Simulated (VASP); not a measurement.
# Ti3Ag (Pm-3m) in VASP: a series of runs

One crystal, Ti3Ag, is run at these levels: PBEsol+D4; tasks: single point.

All numbers are computed with VASP 6.6.1; they aren't measurements. Logs are shortened: lines on timing, memory, paths and dates and some standing lists are left out, and cuts for length are marked.

## Step 1: The structure

Symmetry: Pm-3m, No. 221, cubic system. The conventional cell has a = 4.153 Å, b = 4.153 Å, c = 4.153 Å, α = 90.00°, β = 90.00°, γ = 90.00°. Ti (site symmetry 4/mmm) is surrounded by 8 Ti at 2.94 Å and 4 Ag at 2.94 Å. Ag (site symmetry m-3m) is surrounded by 12 Ti at 2.94 Å.

The cell comes from a database or a generator and needn't be the stable form of this composition.

## Step 2: Single point, PBEsol+D4

Contents of INCAR:

```
  PREC = Accurate
  ENCUT = 520
  EDIFF = 1E-6
  ISMEAR = 1
  SIGMA = 0.1
  LREAL = False
  LASPH = True
  NELM = 100
  ALGO = Normal
  ISIF = 2
  LWAVE = False
  LCHARG = True
  GGA = PS
  IVDW = 13
  LELF = True
  LVHAR = True
  NBANDS = 32
```

Contents of KPOINTS:

```
regular mesh
0
Gamma
  6 6 6
```

Contents of POSCAR:

```
Ti3Ag
1.0
    4.1527448565      0.0000000000      0.0000000000
    0.0000000000      4.1527448565      0.0000000000
    0.0000000000      0.0000000000      4.1527448565
Ti Ag
3 1
Direct
    0.5000000000      0.5000000000      0.0000000000
    0.5000000000      0.0000000000      0.5000000000
    0.0000000000      0.5000000000      0.5000000000
    0.0000000000      0.0000000000      0.0000000000
```

Potentials or basis: VASP PAW PBE potentials, release 64 (Ti_sv, Ag).

On the command line:

```console
cat potpaw_PBE.64/Ti_sv/POTCAR potpaw_PBE.64/Ag/POTCAR > POTCAR
mpirun -np 1 vasp_std > vasp.out
```

OUTCAR:

```text
PREC = Accurate
   ENCUT = 520
   EDIFF = 1E-6
   ISMEAR = 1
   LREAL = False
   LASPH = True
   NELM = 100
   ISIF = 2
   GGA = PS
   IVDW = 13

 ion  position               nearest neighbor table
   1  0.500  0.500  0.000-   4 2.94   4 2.94   4 2.94   4 2.94
   2  0.500  0.000  0.500-   4 2.94   4 2.94   4 2.94   4 2.94
   3  0.000  0.500  0.500-   4 2.94   4 2.94   4 2.94   4 2.94
   4  0.000  0.000  0.000-   1 2.94   2 2.94   3 2.94   2 2.94   3 2.94   1 2.94   3 2.94   3 2.94
                             1 2.94   2 2.94   2 2.94   1 2.94

  LATTYP: Found a simple cubic cell.
 ALAT       =     4.1527448565

  Lattice vectors:

 A1 = (   4.1527448565,   0.0000000000,   0.0000000000)
 A2 = (   0.0000000000,   4.1527448565,   0.0000000000)
 A3 = (   0.0000000000,   0.0000000000,   4.1527448565)

Analysis of symmetry for initial positions (statically):
=====================================================================
 Subroutine PRICEL returns:
 Original cell was already a primitive cell.

 Routine SETGRP: Setting up the symmetry group for a
 simple cubic supercell.

 Subroutine GETGRP returns: Found 48 space group operations
 (whereof 48 operations were pure point group operations)
 out of a pool of 48 trial point group operations.

The static configuration has the point symmetry O_h .

Analysis of symmetry for dynamics (positions and initial velocities):
=====================================================================
 Subroutine PRICEL returns:
 Original cell was already a primitive cell.

 Routine SETGRP: Setting up the symmetry group for a
 simple cubic supercell.

 Subroutine GETGRP returns: Found 48 space group operations
 (whereof 48 operations were pure point group operations)
 out of a pool of 48 trial point group operations.

The dynamic configuration has the point symmetry O_h .

 Subroutine INISYM returns: Found 48 space group operations
 (whereof 48 operations are pure point group operations),
 and found     1 'primitive' translations

----------------------------------------------------------------------------------------

                                     Primitive cell

  volume of cell :      71.6153

  direct lattice vectors                    reciprocal lattice vectors
     4.152744857  0.000000000  0.000000000     0.240804585  0.000000000  0.000000000
     0.000000000  4.152744857  0.000000000     0.000000000  0.240804585  0.000000000
     0.000000000  0.000000000  4.152744857     0.000000000  0.000000000  0.240804585

  length of vectors
     4.152744857  4.152744857  4.152744857     0.240804585  0.240804585  0.240804585

  position of ions in fractional coordinates (direct lattice)
     0.500000000  0.500000000  0.000000000
     0.500000000  0.000000000  0.500000000
     0.000000000  0.500000000  0.500000000
     0.000000000  0.000000000  0.000000000

  ion indices of the primitive-cell ions
   primitive index   ion index
                 1           1
                 2           2
                 3           3
                 4           4

----------------------------------------------------------------------------------------

 KPOINTS: regular mesh

Automatic generation of k-mesh.
 Grid dimensions read from file:
 generate k-points for:    6    6    6

 Generating k-lattice:

  Cartesian coordinates                     Fractional coordinates (reciprocal lattice)
     0.040134097  0.000000000  0.000000000     0.166666667  0.000000000  0.000000000
     0.000000000  0.040134097  0.000000000     0.000000000  0.166666667  0.000000000
     0.000000000  0.000000000  0.040134097     0.000000000  0.000000000  0.166666667

  Length of vectors
     0.040134097  0.040134097  0.040134097

  Shift w.r.t. Gamma in fractional coordinates (k-lattice)
     0.000000000  0.000000000  0.000000000

 Subroutine IBZKPT returns following result:
 ===========================================

 Found     20 irreducible k-points:

 Following reciprocal coordinates:
            Coordinates               Weight
  0.000000  0.000000  0.000000      1.000000
  0.166667  0.000000  0.000000      6.000000
  0.333333  0.000000  0.000000      6.000000
  0.500000  0.000000  0.000000      3.000000
  0.166667  0.166667  0.000000     12.000000
  0.333333  0.166667  0.000000     24.000000
[... 12 lines left out ...]
  0.500000  0.500000  0.333333      6.000000
  0.500000  0.500000  0.500000      1.000000
   k-points           NKPTS =     20   k-points in BZ     NKDIM =     20   number of bands    NBANDS=     32
   number of dos      NEDOS =    301   number of ions     NIONS =      4
   total plane-waves  NPLWV =  32768
   dimension x,y,z NGX =    32 NGY =   32 NGZ =   32
   dimension x,y,z NGXF=    64 NGYF=   64 NGZF=   64
   ions per type =               3   1
   NGX,Y,Z   is equivalent  to a cutoff of  12.81, 12.81, 12.81 a.u.
   NGXF,Y,Z  is equivalent  to a cutoff of  25.62, 25.62, 25.62 a.u.
 SYSTEM =  unknown system
   PREC   = accura    normal or accurate (medium, high low for compatibility)
   ISTART =      0    job   : 0-new  1-cont  2-samecut
   ICHARG =      2    charge: 1-file 2-atom 10-const
   ISPIN  =      1    spin polarized calculation?
   LNONCOLLINEAR =      F non collinear calculations
   LSORBIT =      F    spin-orbit coupling
   LASPH  =      T    aspherical Exc in radial PAW
   ENCUT  =  520.0 eV  38.22 Ry    6.18 a.u.   7.72  7.72  7.72*2*pi/ulx,y,z
   NELM   =    100;   NELMIN=  2; NELMDL= -5     # of ELM steps
   EDIFF  = 0.1E-05   stopping-criterion for ELM
   LREAL  =      F    real-space projection
   EDIFFG = 0.1E-04   stopping-criterion for IOM
   NSW    =      0    number of steps for IOM
   IBRION =     -1    ionic relax: 0-MD 1-quasi-New 2-CG
   NFREE  =      0    steps in history (QN), initial steepest desc. (CG)
   ISIF   =      2    stress and relaxation
   ISYM   =      2    0-nonsym 1-usesym 2-fastsym
   POTIM  = 0.5000    time-step for ionic-motion
   TEBEG  =    0.0;   TEEND  =   0.0 temperature during run
   PSTRESS=    0.0 pullay stress
   NELECT =      47.0000    total number of electrons
   NUPDOWN=      -1.0000    fix difference up-down
   EMIN   =  10.00;   EMAX   =-10.00  energy-range for DOS
   EFERMI =   0.00;   METHOD = LEGACY
   ISMEAR =     1;   SIGMA  =   0.10  broadening in eV -4-tet -1-fermi 0-gaus
   EFERMI_NEDOS =   21; number of points for ismear=-14 and -15
   IALGO  =     38    algorithm
   IMIX   =      4    mixing-type and parameters
     AMIX     =   0.40;   BMIX     =  1.00
     AMIX_MAG =   1.60;   BMIX_MAG =  1.00
  volume/ion in A,a.u.               =      17.90       120.82
  Fermi-wavevector in a.u.,A,eV,Ry     =   1.422674  2.688465 27.538227  2.024003
  Thomas-Fermi vector in A             =   2.543353
   LORBIT       =      0    0 simple, 1 ext, 2 COOP (PROOUT), +10 PAW based schemes
   GGA     = PS    functional components
   LHFCALC =     F    Hartree Fock is set to
   AEXX    =    0.0000 exact exchange contribution
   IVDW    =    13    specifies the selected vdW correction
   LEPSILON=     F    determine dielectric tensor
   LRPA    =     F    only Hartree local field effects (RPA)
 non-spin polarized calculation
 Methfessel and Paxton  Order N= 1 SIGMA  =   0.10
  energy-cutoff  :      520.00
  volume of cell :       71.62
 maximum number of plane-waves:      1956
 NGX is ok and might be reduce to    32
   NGX = 15   NGY = 15   NGZ = 15

 number of electron      47.0000000 magnetization

 Free energy of the ion-electron system (eV)
  ---------------------------------------------------
  ext. energy  EPLUGINS =         0.00000000
  ---------------------------------------------------
  free energy    TOTEN  =       -27.88091213 eV

  energy without entropy =      -27.88287145  energy(sigma->0) =      -27.88156524

 E-fermi :   7.7905     XC(G=0): -11.6595

 val. band max:        7.7711007367   @ k =   0.5000   0.5000   0.3333
 cond. band min:       7.8421056176   @ k =   0.1667   0.0000   0.0000
 fundamental gap:      0.0710048809
 Fermi energy:         7.7904553776

 k-point     1 :       0.0000    0.0000    0.0000
  band No.  band energies     occupation
      1     -48.8128      2.00000
      2     -48.7044      2.00000
      3     -48.7044      2.00000
      4     -25.2970      2.00000
      5     -25.2970      2.00000
      6     -25.2970      2.00000
[... 24 lines left out ...]
     31      10.6350      0.00000
     32      10.6350      0.00000

 k-point     2 :       0.1667    0.0000    0.0000
  band No.  band energies     occupation
      1     -48.8063      2.00000
      2     -48.7108      2.00000
      3     -48.7043      2.00000
      4     -25.2819      2.00000
      5     -25.2819      2.00000
      6     -25.2748      2.00000
[... 24 lines left out ...]
     31      10.4056      0.00000
     32      10.6020      0.00000

 k-point     3 :       0.3333    0.0000    0.0000
  band No.  band energies     occupation
      1     -48.7898      2.00000
      2     -48.7272      2.00000
      3     -48.7042      2.00000
      4     -25.2451      2.00000
      5     -25.2451      2.00000
      6     -25.2162      2.00000
[... 24 lines left out ...]
     31       9.9580      0.00000
     32      10.2181      0.00000

 k-point     4 :       0.5000    0.0000    0.0000
  band No.  band energies     occupation
      1     -48.7765      2.00000
      2     -48.7405      2.00000
      3     -48.7041      2.00000
      4     -25.2197      2.00000
      5     -25.2197      2.00000
      6     -25.1682      2.00000
[... 514 lines left out ...]
     31      10.2776      0.00000
     32      10.3069      0.00000

 k-point    19 :       0.5000    0.5000    0.3333
  band No.  band energies     occupation
      1     -48.7399      2.00000
      2     -48.7398      2.00000
      3     -48.7398      2.00000
      4     -25.3404      2.00000
      5     -25.3045      2.00000
      6     -25.2798      2.00000
[... 24 lines left out ...]
     31      10.1684      0.00000
     32      10.1838      0.00000

 k-point    20 :       0.5000    0.5000    0.5000
  band No.  band energies     occupation
      1     -48.7398      2.00000
      2     -48.7398      2.00000
      3     -48.7398      2.00000
      4     -25.3714      2.00000
      5     -25.3037      2.00000
      6     -25.3037      2.00000
[... 24 lines left out ...]
     31       9.8983      0.00000
     32      10.2332      0.00000

------------------------ aborting loop because EDIFF is reached ----------------------------------------

  DFT-D4 for vdW energy calculation

  Edisp (eV):   -0.61463

  FORCE on cell =-STRESS in cart. coord.  units (eV):
  Direction    XX          YY          ZZ          XY          YZ          ZX
  --------------------------------------------------------------------------------------
  -------------------------------------------------------------------------------------
  Total      -4.68918    -4.68918    -4.68918    -0.00000    -0.00000    -0.00000
  in kB    -104.90643  -104.90643  -104.90643    -0.00000    -0.00000    -0.00000
  external pressure =     -104.91 kB  Pullay stress =        0.00 kB

 VOLUME and BASIS-vectors are now :
 -----------------------------------------------------------------------------
  energy-cutoff  :      520.00
  volume of cell :       71.62
      direct lattice vectors                 reciprocal lattice vectors
     4.152744857  0.000000000  0.000000000     0.240804585  0.000000000  0.000000000
     0.000000000  4.152744857  0.000000000     0.000000000  0.240804585  0.000000000
     0.000000000  0.000000000  4.152744857     0.000000000  0.000000000  0.240804585

 POSITION                                       TOTAL-FORCE (eV/Angst)
 -----------------------------------------------------------------------------------
      2.07637      2.07637      0.00000         0.000000      0.000000      0.000000
      2.07637      0.00000      2.07637         0.000000      0.000000      0.000000
      0.00000      2.07637      2.07637         0.000000      0.000000      0.000000
      0.00000      0.00000      0.00000         0.000000      0.000000      0.000000
 -----------------------------------------------------------------------------------
    total drift:                                0.000000     -0.000000     -0.000000

  FREE ENERGIE OF THE ION-ELECTRON SYSTEM (eV)
  ---------------------------------------------------
  free  energy   TOTEN  =       -28.4955384599 eV

  energy  without entropy=      -28.4974977767  energy(sigma->0) =      -28.49619157
```

Wall time 56 s (1 thread of Intel Xeon Platinum 8375C at 2.90GHz (Ice Lake), shared host); peak memory 0.19 GiB.

What came out:

```yaml
Free_energy: -28.4955 eV
Pressure: -10.5 GPa
Band_gap_on_the_k_mesh: none (metal or under the smearing width)
Dispersion_energy_per_atom: -0.154 eV
```

Caveat: the PAW data sets were made with another functional, which shifts forces and pressure a little; pairwise dispersion overbinds metals, which lowers pressure and volume.

(Continued in part 2 of 2.)
